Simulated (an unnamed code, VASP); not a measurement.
# CsPbBr3: VASP beside the unnamed code

Wanted: the spread between two codes on one cell, functional and k mesh. The cell is taken from a series of runs on this material, whose earlier steps may have relaxed, scaled, displaced or heated it; both programs get it as it stands.

Method: plane waves, with VASP 6.6.1 beside it; HSE06 form with 50 % exact exchange, screening 0.2078 1/A, in the unnamed code.

### Step 1. The structure

The structure is cubic, space group Pm-3m (No. 221). Conventional cell: a = 5.949 Å, b = 5.949 Å, c = 5.949 Å, α = 90.00°, β = 90.00°, γ = 90.00°. Nearest to Cs lie 12 Br at 4.21 Å. Pb has 6 Br at 2.97 Å nearest. Nearest to Br lie 2 Pb at 2.97 Å and 4 Cs at 4.21 Å. Farther neighbours and most contacts between anions are not listed.

### Step 2. The unnamed code: G0W0 gap, HSE06 form with 50 % exact exchange, screening 0.2078 1/A

The unnamed code runs on its PAW soft_1 files.

Quasiparticle shifts depend on high empty states and on the cores, so they are the hardest test of two PAW sets.

input.yaml

```yaml
crystal:
  lattice:
    - [5.94863082, 0.0, 0.0]
    - [0.0, 5.94863082, 0.0]
    - [0.0, 0.0, 5.94863082]
  atoms:
    - { symbol: Cs, position: [0.0, 0.0, 0.0] }
    - { symbol: Pb, position: [0.5, 0.5, 0.5] }
    - { symbol: Br, position: [0.5, 0.5, 0.0] }
    - { symbol: Br, position: [0.5, 0.0, 0.5] }
    - { symbol: Br, position: [0.0, 0.5, 0.5] }
kpoints:
  mp_grid: { grid: [2, 2, 2] }
hamiltonian:
  xc:
    exchange: pbe
    correlation: pbe
    exx: { coeff: 0.5, omega: 0.2078 }
  pseudopotentials: { kind: paw, paw: { folder: soft_1 } }
scf:
  occupations: { method: fixed }
gw:
  n_empty_bands: 878
  ecut_chi: 150.0
  qp_bands: [v2, c2]
  qp_kpoints: band_edges
  screening: { model: contour_deformation }
```

Run with:

```
$ dft run input.yaml --threads 3 --pin off --max-ram 92160MiB --backend cuda --events-out ev --progress --plain --runs-dir out --devices 1 --max-vram 13GiB
```

Numbers of over 12 decimals in the logs are rounded to 6 here.

The log of the run:

```text
exact exchange: scf.exx.singularity resolves to wigner_seitz, which cuts the screened interaction at the faces of the exchange supercell's Wigner-Seitz cell, so that each pair interacts once, at the shortest of its separations (the periodic images that this leaves out come, for a point-like exchange hole, to about 0.002 eV on a filled level). The cut falls within the interaction's reach, and what an exchange supercel [...]
GPUs: using 1 of 1 available (devices: 1).
Engine: dft, x86_64-unknown-linux-gnu
Pseudopotentials: kind: paw
Pseudopotential: Cs, paw, valence charge 9, recommended cutoff 420 eV (normal), soft_1/Cs.paw
Pseudopotential: Pb, paw, valence charge 14, recommended cutoff 420 eV (normal), soft_1/Pb.paw
Pseudopotential: Br, paw, valence charge 7, recommended cutoff 420 eV (normal), soft_1/Br.paw
Functional definition: unnamed
  parameter a_1 = 0.5
  parameter omega_1 = 0.2078/angstrom
  exchange = pbe_x + (-a_1)*pbe_x_sr(omega_1) + a_1*exact_x_sr(omega_1)
  correlation = pbe_c
davidson cushion auto → on  (no smearing: the cushion is to keep the highest requested band from converging to the state above it; pin scf.eigensolver.cushion to override)
concurrent solve slots: 2 of 3 are kept, ahead of what memory takes: no pass of the eigensolver takes more rounds on 2
device memory: the entry about to start is reckoned to put 1.3 GiB on a device that reports 17.3 GiB free (of which the cap on the GPU budget leaves the run 13.0 GiB)
GPU FFT provider: cuFFT
GPU libraries: cuBLAS 13.8.2, cuFFT 12.4.0, cuSOLVER 12.3.4
Crystal: 5 atoms, lattice volume = 210.499 Å³
Basis set: ecut = 420 eV, 4067 PW (Γ)
Bands: 27, of which v1, the nominal top of the filled ones, is band 22 counted from 1 (21 counted from 0)
Symmetry: 48 space group operations
Space group: Pm-3m (ITA 221), of the structure as read, at distance tolerance 5.9e-5 Å
k-points: 4 of 8
Non-local potential: Cs, projectors of the file, l = 0: 3, l = 1: 2, l = 2: 2, l = 3: 2
Non-local potential: Pb, projectors of the file, l = 0: 2, l = 1: 2, l = 2: 2, l = 3: 1
Non-local potential: Br, projectors of the file, l = 0: 2, l = 1: 2, l = 2: 2
PAW form: soft (Blöchl's): semilocal exchange-correlation on the pseudo side does not see the compensation charge
PAW frozen core: Cs, regenerated for the run's functional, and the local potential with it (the file was generated under x = pbe(κ = 0.804, μ = 0.219515), c = pbe(β = 0.066725))
PAW frozen core: Pb, regenerated for the run's functional, and the local potential with it (the file was generated under x = pbe(κ = 0.804, μ = 0.219515), c = pbe(β = 0.066725))
PAW frozen core: Br, regenerated for the run's functional, and the local potential with it (the file was generated under x = pbe(κ = 0.804, μ = 0.219515), c = pbe(β = 0.066725))
PAW one-centre angular grid: Cs, 194 points (default); XC on 96 Gauss nodes
PAW one-centre angular grid: Pb, 590 points (default); XC on 64 Gauss nodes
PAW one-centre angular grid: Br, 110 points (default); XC on 64 Gauss nodes
Initial density: superposition of atomic densities (chi_scale 0.1, normalization cell, long waves kept (reshape's long-wave potential 0.01 eV rms))
Initial wavefunctions: pseudopotential atomic-orbital guess
GPU buffer pool allocated for 64000 grid points (all kernels)
GPU transforms: local potential and band sums: pruned to the plane-wave sphere, on 40×40×40
Functional: x = pbe(κ = 0.804, μ = 0.219515), c = pbe(β = 0.066725), warm-up for x = pbe(κ = 0.804, μ = 0.219515) + 0.5 (exact − pbe) at short range (hse, ω = 0.2078 Å⁻¹), c = pbe(β = 0.066725)
SCF iter   1: F=—  HF=-25936.158451 eV  |F-HF|=—  |Δ(HF+E_count)|=         —  Δρ=1.84e-2  dr2=1.94e0  ethr=1.00e-1  ⟨swp⟩=5.8  Hψ=309  notcnv=0
preconditioner: auto → none  [insulator: Δε(μ)=1.586 eV  Ē_g=12.503 eV  n_scr=26 (ndim 8)  ℏωp=16.6 eV  f_vac=0.013]
iter 2 solved again at ethr=3.99e-4 eV; its pass at ethr=4.40e-3 eV (dr2=1.75e-1 eV) is discarded
[...]
concurrent solve slots: 2 of 3 are kept, ahead of what memory takes: no pass of the eigensolver takes more rounds on 2
device memory: the entry about to start is reckoned to put 1.8 GiB on a device that reports 17.3 GiB free (of which the cap on the GPU budget leaves the run 13.0 GiB)
GPU FFT provider: cuFFT
GPU libraries: cuBLAS 13.8.2, cuFFT 12.4.0, cuSOLVER 12.3.4
Initial density: handed on by an earlier stage of this run
Initial wavefunctions: those handed on with the density
GPU buffer pool allocated for 64000 grid points (all kernels)
GPU transforms: local potential and band sums: pruned to the plane-wave sphere, on 40×40×40
Functional: x = pbe(κ = 0.804, μ = 0.219515) + 0.5 (exact − pbe) at short range (hse, ω = 0.2078 Å⁻¹), c = pbe(β = 0.066725)
Exchange kernel: α = 0.5000, screened, ω = 0.2078 Å⁻¹, Wigner–Seitz truncation, v(0) = 977.0677 eV·Å³, q-mesh 2×2×2, nearest image of the exchange supercell L = 11.90 Å, pair-density grid 30×30×30, without the augmentation charges, whose exchange is taken in its separable form by FFT convolution over the k-point mesh (sized by the pseudopotential files, 40×40×40 at the most), smooth part of the exact exchange by density-matrix convolution in up to 1.67 GiB of GPU memory as planned if the GPU has room (build and FFT work areas not counted)
Frozen-core exchange: fock
[...]
GPU libraries: cuBLAS 13.8.2, cuFFT 12.4.0, cuSOLVER 12.3.4
GPU buffer pool allocated for 64000 grid points (all kernels)
GPU transforms: local potential and band sums: pruned to the plane-wave sphere, on 40×40×40
Exchange kernel: α = 0.5000, screened, ω = 0.2078 Å⁻¹, Wigner–Seitz truncation, v(0) = 977.0677 eV·Å³, q-mesh 2×2×2, nearest image of the exchange supercell L = 11.90 Å, pair-density grid 30×30×30, without the augmentation charges, whose exchange is taken in its separable form by FFT convolution over the k-point mesh (sized by the pseudopotential files, 40×40×40 at the most), smooth part of the exact exchange by density-matrix convolution in up to 1.67 GiB of GPU memory as planned if the GPU has room (build and FFT work areas not counted)
Frozen-core exchange: fock
SCF iter   1: F=—  HF=-25963.971011 eV  |F-HF|=—  |Δ(HF+E_count)|=         —  Δρ=7.70e-5  dr2=7.91e-6  ethr=4.77e-6  ⟨swp⟩=3.2  Hψ=263  notcnv=0
preconditioner: auto → none  [insulator: Δε(μ)=3.163 eV  Ē_g=10.714 eV  n_scr=26 (ndim 8)  ℏωp=13.1 eV  f_vac=0.077]
SCF iter   2: F=—  HF=-25963.971018 eV  |F-HF|=—  |Δ(HF+E_count)|=   7.42e-6  Δρ=4.07e-5  dr2=1.72e-6  ethr=1.56e-8  ⟨swp⟩=5.2  Hψ=378  notcnv=0  defer=2
SCF iter   3: F=—  HF=-25963.971018 eV  |F-HF|=—  |Δ(HF+E_count)|=   3.28e-7  Δρ=1.69e-5  dr2=2.30e-7  ethr=2.92e-9  ⟨swp⟩=3.5  Hψ=269  notcnv=0
iter 4 solved again at ethr=3.66e-11 eV; its pass at ethr=4.31e-10 eV (dr2=1.61e-8 eV) is discarded
SCF iter   4: F=-25963.971018 eV  HF=-25963.971018 eV  |F-HF|=1.01e-8  |Δ(HF+E_count)|=   2.38e-8  Δρ=3.01e-6  dr2=5.32e-8  ethr=3.66e-11  ⟨swp⟩=3.8  Hψ=557  notcnv=0  defer=2
SCF 3 converged in 4 iterations: F = -25963.971018 eV  dr2 = 5.32e-8
  greatest PAW one-centre occupation: 0.983 electrons in one spin orbital (limit 2), on the Pb atom at site 1 (counted from 0), in its partial waves of l = 2
hybrid outer 2: dexx = +8.202e-6 eV, tail = 5.55e-7 eV, Δε = 1.21e-2 eV (about 4.98e-4 eV left of the loop's levels)
device memory: the entry about to start is reckoned to put 5.5 GiB on a device that reports 16.8 GiB free (of which the cap on the GPU budget leaves the run 13.0 GiB)
NSCF: frozen V_eff on 4 k-points
Exchange-term sweep: 0 of 4 (spin, k) points
Exchange-term sweep: 1 of 4 (spin, k) points
Exchange-term sweep: 2 of 4 (spin, k) points
Exchange-term sweep: 3 of 4 (spin, k) points
Exchange-term sweep: 4 of 4 (spin, k) points
G₀W₀ screening: q 1/4
[... further progress lines ...]
hybrid SCF converged: 2 outer / 10 inner (+5 warm-up), last move |dexx| = 8.20e-6 eV, tail = 5.55e-7 eV
Stability not checked: this state was not tested for a lower state beside it, because the functional holds exact exchange (a hybrid, or Hartree-Fock), whose exchange loop this test does not read (fock_operator; see scf.lower_state_search)
Free energy (F): -25963.971022 eV
Frozen-core exchange: fock
Harris-Foulkes:  -25963.971022 eV  (|F-HF|=1.01e-8)
Internal energy: -25963.971022 eV  (E = F + TS)
E sigma→0 (E₀):  -25963.971022 eV
Fermi energy:    2.332432 eV
--- Per-component energies (eV) ---
  E_band       = -373.992617
  E_kinetic    = 829.585900
  E_local      = -2595.107625  (includes V_loc(G=0)·N_el)
  E_nonlocal   = 481.213208
  E_hartree    = 963.212628
  E_xc         = -579.088220
  E_vxc        = -364.423031  (∫ρ·V_xc dr)
  E_exx        = -174.990165  (= α·E_x^exact, valence–valence)
  E_paw        = -22644.215345  (= ΣΔE_a)
  E_vpaw       = -301.706041  (= ΣTr[D̂ρ^β])
  E_aug_tail   = -0.000017  (compensation charges beyond the density's cutoff)
  E_ewald      = -2242.703825
  E_core_change = -1.877559  (= ΣΔE_core)
  E_smearing   = -0.000000  (= −TS)
  E_closure    = -0.000000  (closes the sum)
  Σ components = -25963.971022   (vs F -25963.971022, Δ=0.00e0)
--- Band table (eV) ---
  k-point 0: bands = [... 18 lower, -0.2843, -0.1347, -0.1347, -0.1347, 7.1022, 8.2791]
  k-point 1: bands = [... 18 lower, -0.3909, -0.2477, -0.2477, 0.6498, 6.5586, 8.5999]
  k-point 2: bands = [... 18 lower, -0.5042, -0.3982, 0.2356, 1.5219, 6.0493, 6.0493]
  k-point 3: bands = [... 18 lower, 0.2450, 0.2450, 0.2450, 2.3324, 5.4949, 5.4949]
  guard bands above this table: 3 of the run's 27 bands. The solve was not asked for them (output.publish_guard_bands: true or output.eigenvalues: true publishes all)
--- G₀W₀: contour deformation, 6 samples at zero and on the imaginary axis and 1 off it, 8 q-points, 878 empty bands' worth ---
  eigenvalues of the whole cell's RPA ε∞ on this k-mesh (on a slab, of 1 + 4πα/V) = 4.3274, 4.3274, 4.3274; static W/v taken at q = 0 is 0.231086
  bands read: the sum over 900 bands ends inside a degenerate multiplet in 2 slots, whose members it reads at an even weight; the widest, k=0: bands 900 to 902 (counted from 1) at 1/3 each
  gw.qp_kpoints: band_edges: 4 of 4 stored k-points solved, in 1 pass; an edge of the gap read off the rows below is read off those points alone
    ik  band        ε_KS         Σx   Σc(E_QP)       V_xc       Z   E_QP_lin       E_QP  E_QP is
     0    21     -0.1347   -19.2805     1.9776   -17.1609  0.7922    -0.2771    -0.2768  root
     0    22     -0.1347   -19.2805     1.9776   -17.1609  0.7922    -0.2771    -0.2768  root
     0    23      7.1022    -3.3322    -3.1102    -6.3436  0.8466     7.0035     7.0033  root
     0    24      8.2791    -2.9654    -3.0554    -5.9951  0.8465     8.2534     8.2533  root
     1    21     -0.2477   -19.0440     2.0066   -16.8814  0.7916    -0.4041    -0.4037  root
     1    22      0.6498   -19.8329     1.4424   -18.1724  0.8010     0.4310     0.4316  root
     1    23      6.5586    -8.3391    -3.5002   -11.9809  0.8177     6.7005     6.7001  root
     1    24      8.5999    -4.0070    -3.1777    -7.1475  0.8412     8.5629     8.5629  root
     2    21      0.2356   -19.5260     1.9561   -17.4113  0.7942     0.0766     0.0770  root
     2    22      1.5219   -19.7510     1.1116   -18.3368  0.8075     1.2180     1.2193  root
     2    23      6.0493    -7.8395    -3.4167   -11.3909  0.8217     6.1841     6.1838  root
     2    24      6.0493    -7.8395    -3.4167   -11.3909  0.8217     6.1841     6.1838  root
     3    21      0.2450   -19.5549     1.9576   -17.4396  0.7942     0.0869     0.0872  root
     3    22      2.3324   -19.7907     0.8511   -18.5725  0.8121     1.9635     1.9653  root
     3    23      5.4949    -7.1719    -3.3441   -10.6365  0.8260     5.6156     5.6153  root
     3    24      5.4949    -7.1719    -3.3441   -10.6365  0.8260     5.6156     5.6153  root
```

The job ended after 60 s (1 × NVIDIA H100 80GB HBM3 (shared by up to 6 runs) with 3 threads of AMD EPYC 7R13 (Zen 3), shared host; peak memory 2.1 GiB).

In the SCF lines HF is the Harris–Foulkes energy and dr2 the Hartree energy of the density residual, in eV; the loop may stop once dr2 is under the threshold and the program's other checks hold. Hψ counts applications of the Hamiltonian.

(Part 1 of 2 ends here.)

[Lines on the potential files, build, host, timing and source positions are cut from VASP's logs without a mark.]

[Logs are printed without paths, hosts, clocks, repeated set-up lines and the standing remarks that a program may print on its own settings, such as how far it seeks lower states.]

[Hosts, paths, dates, database ids (printed as entryN), source tags and the programs' standing remarks are cut or masked in the printed files.]

[VASP runs that did not converge can be left out without a line of their own.]
